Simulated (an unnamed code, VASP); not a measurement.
# Cross-check of BAs between VASP and the unnamed code

Aim: how closely do two programs agree when they are given the same cell, functional and k mesh?

Method: plane waves, with VASP 6.6.1 beside it; single point at PBE, in the unnamed code.

## (1) Starting point

It takes space group F-43m (No. 216, cubic). The conventional cell has a = 4.777 Å, b = 4.777 Å, c = 4.777 Å, α = 90.00°, β = 90.00°, γ = 90.00°. Nearest to As lie 4 B at 2.07 Å. Nearest to B lie 4 As at 2.07 Å. Farther neighbours are not listed.

Coordinates:

```cif
data_structure
_symmetry_space_group_name_H-M 'F-43m'
_symmetry_Int_Tables_number 216
_cell_length_a 4.7770
_cell_length_b 4.7770
_cell_length_c 4.7770
_cell_angle_alpha 90.000
_cell_angle_beta 90.000
_cell_angle_gamma 90.000
_cell_volume 109.01
loop_
_atom_site_label
_atom_site_type_symbol
_atom_site_symmetry_multiplicity
_atom_site_Wyckoff_symbol
_atom_site_fract_x
_atom_site_fract_y
_atom_site_fract_z
_atom_site_occupancy
As1 As 4 c 0.25000 0.25000 0.25000 1
B1 B 4 a 0.00000 0.00000 0.00000 1
```

## (2) VASP: single point, PBE

A single point gives forces, pressure and levels at one fixed geometry, so differences don't come from the geometry; what else differs is listed under the comparison.

Lines of VASP's logs that name or quote its potential files are left out.

Contents of INCAR:

```
SYSTEM = BAs
PREC = Accurate
ENCUT = 420
EDIFF = 1E-07
NELM = 100
ISMEAR = 0
SIGMA = 0.01
LREAL = .FALSE.
ALGO = Normal
GGA = PE
NBANDS = 10
LORBIT = 11
LWAVE = .FALSE.
LCHARG = .FALSE.
KPAR = 2
```

Contents of POSCAR:

```
BAs
1.0
    0.0000000000      2.3885000000      2.3885000000
    2.3885000000      0.0000000000      2.3885000000
    2.3885000000      2.3885000000      0.0000000000
As B
1 1
Direct
    0.7500000000      0.7500000000      0.7500000000
    0.0000000000      0.0000000000      0.0000000000
```

Contents of KPOINTS:

```
Automatic mesh
0
Gamma
8 8 8
0 0 0
```

Potentials, in the order of the species: As and B (PBE family, release 64).

Command:

```
$ mpirun -np 2 vasp_std
```

Numbers of over 12 decimals in the logs are rounded to 6 here.

Output:

```text
[banner, memory and clock lines left out]
running    2 mpi-ranks, on    1 nodes
 distrk:  each k-point on    1 cores,    2 groups
 distr:  one band on    1 cores,    1 groups

 POSCAR found type information on POSCAR AsB
 POSCAR found :  2 types and       2 ions
 LDA part: xc-table for (Slater+PW92), standard interpolation
 POSCAR, INCAR and KPOINTS ok, starting setup
 FFT: planning ... GRIDC
 FFT: planning ... GRID_SOFT
 FFT: planning ... GRID
 WAVECAR not read
 entering main loop
       N       E                     dE             d eps       ncg     rms          rms(c)
DAV:   1     0.856765446841E+01    0.85677E+01   -0.34353E+03   580   0.598E+02
DAV:   2    -0.115391309161E+02   -0.20107E+02   -0.19519E+02   780   0.965E+01
DAV:   3    -0.120423721442E+02   -0.50324E+00   -0.50269E+00   696   0.152E+01
DAV:   4    -0.120435311736E+02   -0.11590E-02   -0.11589E-02   708   0.844E-01
DAV:   5    -0.120435331325E+02   -0.19590E-05   -0.19589E-05   716   0.345E-02    0.493E+00
DAV:   6    -0.114661728931E+02    0.57736E+00   -0.16446E+00   618   0.559E+00    0.240E+00
DAV:   7    -0.114069533067E+02    0.59220E-01   -0.19504E-01   690   0.232E+00    0.978E-01
DAV:   8    -0.114001875639E+02    0.67657E-02   -0.20961E-02   646   0.861E-01    0.101E-01
DAV:   9    -0.114004879906E+02   -0.30043E-03   -0.70987E-04   678   0.168E-01    0.591E-02
DAV:  10    -0.114006544158E+02   -0.16643E-03   -0.22072E-04   636   0.956E-02    0.135E-02
DAV:  11    -0.114006598722E+02   -0.54564E-05   -0.58159E-06   706   0.172E-02    0.114E-02
DAV:  12    -0.114006597853E+02    0.86927E-07   -0.28062E-06   632   0.969E-03    0.347E-03
DAV:  13    -0.114006598468E+02   -0.61454E-07   -0.84413E-08   558   0.202E-03
   1 F= -.11400660E+02 E0= -.11400660E+02  d E =-.401611E-73
```

Parts of OUTCAR (step 2):

```text
ion  position               nearest neighbor table
   1  0.750  0.750  0.750-   2 2.07   2 2.07   2 2.07   2 2.07
   2  0.000  0.000  0.000-   1 2.07   1 2.07   1 2.07   1 2.07

  LATTYP: Found a face centered cubic cell.
 ALAT       =     4.7770000000

 Subroutine GETGRP returns: Found 24 space group operations
 (whereof 24 operations were pure point group operations)

The static configuration has the point symmetry T_d .

 Found     29 irreducible k-points:

   k-points           NKPTS =     29   k-points in BZ     NKDIM =     29   number of bands    NBANDS=     10

   dimension x,y,z NGX =    24 NGY =   24 NGZ =   24
   dimension x,y,z NGXF=    48 NGYF=   48 NGZF=   48

   ENCUT  =  420.0 eV  30.87 Ry    5.56 a.u.   5.64  5.64  5.64*2*pi/ulx,y,z

   NELECT =       8.0000    total number of electrons

 k-points in reciprocal lattice and weights: Automatic mesh
   0.00000000  0.00000000  0.00000000       0.002
   0.12500000  0.00000000  0.00000000       0.016
   0.25000000  0.00000000  0.00000000       0.016
   0.37500000  0.00000000  0.00000000       0.016
   0.50000000  0.00000000  0.00000000       0.008
   0.12500000  0.12500000  0.00000000       0.012
   0.25000000  0.12500000  0.00000000       0.047
   0.37500000  0.12500000  0.00000000       0.047
   0.50000000  0.12500000  0.00000000       0.047
[...]
-0.37500000  0.50000000  0.12500000       0.023
  -0.25000000  0.50000000  0.25000000       0.012

 average (electrostatic) potential at core
       1 -48.7698       2 -26.7845

 E-fermi :   6.2556

 k-point     1 :       0.0000    0.0000    0.0000
  band No.  band energies     occupation
      1      -9.2747      2.00000
      2       6.1296      2.00000
      3       6.1296      2.00000
      4       6.1296      2.00000
      5       9.3997      0.00000
      6       9.3997      0.00000
      7       9.3997      0.00000
      8      10.8138      0.00000
      9      15.7104      0.00000
    ...

 k-point     2 :       0.1250    0.0000    0.0000
  band No.  band energies     occupation
      1      -9.0187      2.00000
      2       4.1633      2.00000
      3       5.6906      2.00000
      4       5.6906      2.00000
      5       9.5196      0.00000
      6       9.9771      0.00000
      7       9.9771      0.00000
      8      12.0864      0.00000
      9      16.6586      0.00000
    ...

 k-point     3 :       0.2500    0.0000    0.0000
  band No.  band energies     occupation
      1      -8.2733      2.00000
      2       1.1884      2.00000
      3       4.9793      2.00000
      4       4.9793      2.00000
      5       9.1918      0.00000
      6      10.7757      0.00000
      7      10.7757      0.00000
      8      14.0254      0.00000
      9      17.3555      0.00000
    ...

  Total        0.5918700      0.5918700      0.5918700     -0.0000000     -0.0000000      0.0000000
  in kB       34.7961514     34.7961514     34.7961514     -0.0000000     -0.0000000      0.0000000
  external PRESSURE =      34.7961514 kB  Pullay stress =       0.0000000 kB

  energy-cutoff  :      420.00
  volume of cell :       27.25
      direct lattice vectors                 reciprocal lattice vectors
     0.000000000  2.388500000  2.388500000    -0.209336404  0.209336404  0.209336404
     2.388500000  0.000000000  2.388500000     0.209336404 -0.209336404  0.209336404
     2.388500000  2.388500000  0.000000000     0.209336404  0.209336404 -0.209336404

 POSITION                                       TOTAL-FORCE (eV/Angst)
 -----------------------------------------------------------------------------------
      3.58275      3.58275      3.58275        -0.000000     -0.000000     -0.000000
      0.00000      0.00000      0.00000         0.000000      0.000000      0.000000
 -----------------------------------------------------------------------------------
    total drift:                               -0.000000     -0.000000     -0.000000

  FREE ENERGIE OF THE ION-ELECTRON SYSTEM (eV)
  ---------------------------------------------------
  free  energy   TOTEN  =       -11.4006598468 eV

  energy  without entropy=      -11.4006598468  energy(sigma->0) =      -11.40065985

 total charge
# of ion       s       p       d       tot
------------------------------------------
    1        1.172   1.663   0.088   2.924
    2        0.660   1.180   0.000   1.840
--------------------------------------------------
tot          1.832   2.843   0.088   4.763

[... 3 further parts left out ...]
```

The run ends at a pressure of 3.48 GPa.

## (3) the unnamed code: single point, PBE

The unnamed code runs on its default PAW (the set named soft_2) files.

The same cell, functional, mesh and smearing now go to the unnamed code, which takes its cutoff from its data sets.

Contents of input.yaml:

```yaml
crystal:
  lattice:
    - [0.0, 2.3885, 2.3885]
    - [2.3885, 0.0, 2.3885]
    - [2.3885, 2.3885, 0.0]
  atoms:
    - { symbol: As, position: [0.75, 0.75, 0.75] }
    - { symbol: B, position: [0.0, 0.0, 0.0] }
hamiltonian:
  xc: pbe
  pseudopotentials: { kind: paw }
kpoints:
  mp_grid: { grid: [8, 8, 8] }
scf:
  occupations: { method: gaussian, width: 0.01 }
  n_extra_bands: 4
output:
  forces: true
  stress: true
  eigenvalues: true
```

Command:

```
$ dft run input.yaml --threads 2 --pin off --max-ram 4608MiB --backend cpu --events-out ev --progress --plain --runs-dir out
```

Output:

```text
scf.n_extra_bands = 4 over 9 filled bands (N_el = 18.0): the run solves 13 bands
Engine: dft, x86_64-unknown-linux-gnu
Pseudopotentials: kind: paw
Pseudopotential: As, paw, valence charge 15, recommended cutoff 420 eV (normal), As.paw
Pseudopotential: B, paw, valence charge 3, recommended cutoff 420 eV (normal), B.paw
Functional definition: PBE
  parameter kappa = 0.804
  parameter beta = 0.066725
  exchange = pbe_x(kappa = kappa, mu = beta*pi^2/3)
  correlation = pbe_c(beta = beta)
Crystal: 2 atoms, lattice volume = 27.252 Å³
Basis set: ecut = 420 eV, 531 PW (Γ), exchange–correlation on 48×48×48 points (8 copies of the dense FFT grid, shifted against one another)
Bands: 13, of which v1, the nominal top of the filled ones, is band 9 counted from 1 (8 counted from 0)
Symmetry: 24 space group operations
Space group: F-43m (ITA 216), of the structure as read, at distance tolerance 3.0e-5 Å
k-points: 29 of 512 (time reversal used)
Non-local potential: As, projectors of the file, l = 0: 2, l = 1: 2, l = 2: 3, l = 3: 1
Non-local potential: B, projectors of the file, l = 0: 2, l = 1: 2, l = 2: 1
PAW form: soft (Blöchl's): semilocal exchange-correlation on the pseudo side does not see the compensation charge
PAW one-centre angular grid: As, 590 points (default); XC on 64 Gauss nodes
PAW one-centre angular grid: B, 110 points (default); XC on 64 Gauss nodes
Initial density: superposition of atomic densities (neutral atoms: chi_scale 0, normalization atom), corrected by the library's trained network
Initial wavefunctions: pseudopotential atomic-orbital guess
Functional: x = pbe(κ = 0.804, μ = 0.219515), c = pbe(β = 0.066725)
SCF iter   1: F=—  HF=-5012.097911 eV  |F-HF|=—  |Δ(HF+E_count)|=         —  Δρ=7.91e-4  dr2=9.77e-5  ethr=1.77e-3  ⟨swp⟩=6.0  Hψ=2095  notcnv=0
preconditioner: auto → none  [insulator: Δε(μ)=1.198 eV  Ē_g=12.415 eV  σ=0.010 eV  W_gap=1.00  n_scr=8 (ndim 8)  ℏωp=20.1 eV  f_vac=0.001  D(μ)=0.00/eV (n_scr^D=0)  ε∞_Penn≈3.6]
SCF iter   2: F=—  HF=-5012.098048 eV  |F-HF|=—  |Δ(HF+E_count)|=   1.37e-4  Δρ=4.50e-4  dr2=3.17e-5  ethr=5.43e-7  ⟨swp⟩=2.9  Hψ=1070  notcnv=0
SCF iter   3: F=—  HF=-5012.098073 eV  |F-HF|=—  |Δ(HF+E_count)|=   2.56e-5  Δρ=2.42e-4  dr2=5.74e-6  ethr=1.76e-7  ⟨swp⟩=2.1  Hψ=614  notcnv=0
SCF iter   4: F=—  HF=-5012.098094 eV  |F-HF|=—  |Δ(HF+E_count)|=   2.10e-5  Δρ=5.12e-5  dr2=5.91e-7  ethr=3.19e-8  ⟨swp⟩=2.3  Hψ=533  notcnv=0
iter 5 did not close the SCF: its close was put off for the readings that it lacked (scf_convergence_deferred on its scf_iter line)
SCF iter   5: F=-5012.098095 eV  HF=-5012.098095 eV  |F-HF|=6.19e-8  |Δ(HF+E_count)|=   5.23e-7  Δρ=2.01e-5  dr2=9.75e-8  ethr=3.28e-9  ⟨swp⟩=2.9  Hψ=633  notcnv=0
SCF iter   6: F=-5012.098095 eV  HF=-5012.098095 eV  |F-HF|=7.46e-9  |Δ(HF+E_count)|=   7.17e-9  Δρ=5.06e-6  dr2=4.76e-9  ethr=5.42e-10  ⟨swp⟩=2.4  Hψ=1282  notcnv=0
SCF 1 converged in 6 iterations: F = -5012.098095 eV  dr2 = 4.76e-9
  greatest PAW one-centre occupation: 0.999 electrons in one spin orbital (limit 2), on the As atom at site 0 (counted from 0), in its partial waves of l = 2
SCF converged after 6 iterations
Free energy (F): -5012.098095 eV
Harris-Foulkes:  -5012.098095 eV  (|F-HF|=7.46e-9)
Internal energy: -5012.098095 eV  (E = F + TS)
E sigma→0 (E₀):  -5012.098095 eV
Fermi energy:    11.725259 eV
--- Per-component energies (eV) ---
  E_band       = -210.270467
  E_kinetic    = 152.093850
  E_local      = -1693.940862  (includes V_loc(G=0)·N_el)
  E_nonlocal   = -657.797054
  E_hartree    = 940.052633
  E_xc         = -111.431784
  E_vxc        = -117.663802  (∫ρ·V_xc dr)
  E_paw        = -1915.299889  (= ΣΔE_a)
  E_vpaw       = 226.934953  (= ΣTr[D̂ρ^β])
  E_aug_tail   = 0.000007  (compensation charges beyond the density's cutoff)
  E_ewald      = -1725.774997
  E_smearing   = -0.000000  (= −TS)
  E_closure    = 0.000000  (closes the sum)
  Σ components = -5012.098095   (vs F -5012.098095, Δ=0.00e0)
--- Forces (eV/Å), atoms counted from 1 ---
  atom   1  As    -0.00000000     0.00000000    -0.00000000
  atom   2  B     -0.00000000     0.00000000    -0.00000000
  max |Σ_I F_I| component: 5.92e-16 eV/Å
--- Stress (GPa, compression-positive) ---
        2.769191      -0.000000       0.000000
       -0.000000       2.769191       0.000000
       -0.000000       0.000000       2.769191
  P = ⅓ Tr σ = 2.7692 GPa (27.692 kbar)
--- Band table (eV; the first three rows and the last of 29) ---
  k-point 0: bands = [... 5 lower, -4.2770, 11.1267, 11.1267, 11.1267, 14.4073, 14.4073, 14.4073, 15.8002]
  k-point 1: bands = [... 5 lower, -4.0209, 9.1629, 10.6890, 10.6890, 14.5218, 14.9846, 14.9846, 17.0810]
  k-point 2: bands = [... 5 lower, -3.2753, 6.1921, 9.9790, 9.9790, 14.1912, 15.7861, 15.7861, 19.0311]
  k-point 28: bands = [... 5 lower, 0.0640, 3.0745, 5.6456, 5.9402, 16.3925, 17.0683, 17.9428, 18.1740]
```

The job ended after 0.41 s (2 threads of AMD EPYC 9R14 (Zen 4), shared host; peak memory 0.35 GiB; 0.69 s of CPU time).

In the SCF lines HF is the Harris–Foulkes energy and dr2 the Hartree energy of the density residual, in eV; the loop may stop once dr2 is under the threshold and the program's other checks hold. Hψ counts applications of the Hamiltonian.

The run ends at a pressure of 2.77 GPa.

## (4) Side by side

Known differences besides the PAW data sets themselves: the data sets hold 18 valence electrons in the unnamed code (default PAW (the set named soft_2) files) and 8 in VASP; VASP leaves aspherical gradient terms in its spheres out (LASPH is not set), the unnamed code keeps them. Total energies have different zeros and are not compared.

Both answers:

| quantity | unnamed code | VASP | difference |
| --- | --- | --- | --- |
| pressure (GPa) | 2.77 | 3.48 | -0.71 |
| gap on the k mesh (eV) | 1.197 | 1.185 | +0.012 |

The unnamed code's pressure holds a Pulay correction of 0.10 GPa; VASP's holds none.

## (5) Outcome

```yaml
difference_in_gap_on_the_k_mesh_single_point_pbe: 0.012 eV
difference_in_pressure_single_point_pbe: -0.71 GPa
```

**Reading.** The difference in pressure is -0.71 GPa (single point, PBE), within the 1 GPa picked in this series as the mark of a large difference. How closely two codes agree says nothing of how well the functional describes the real material.

[Lines on the potential files, build, host, timing and source positions are cut from VASP's logs without a mark.]

[Logs are printed without paths, hosts, clocks, repeated set-up lines and the standing remarks that a program may print on its own settings, such as how far it seeks lower states.]

[Hosts, paths, dates, database ids (printed as entryN), source tags and the programs' standing remarks are cut or masked in the printed files.]
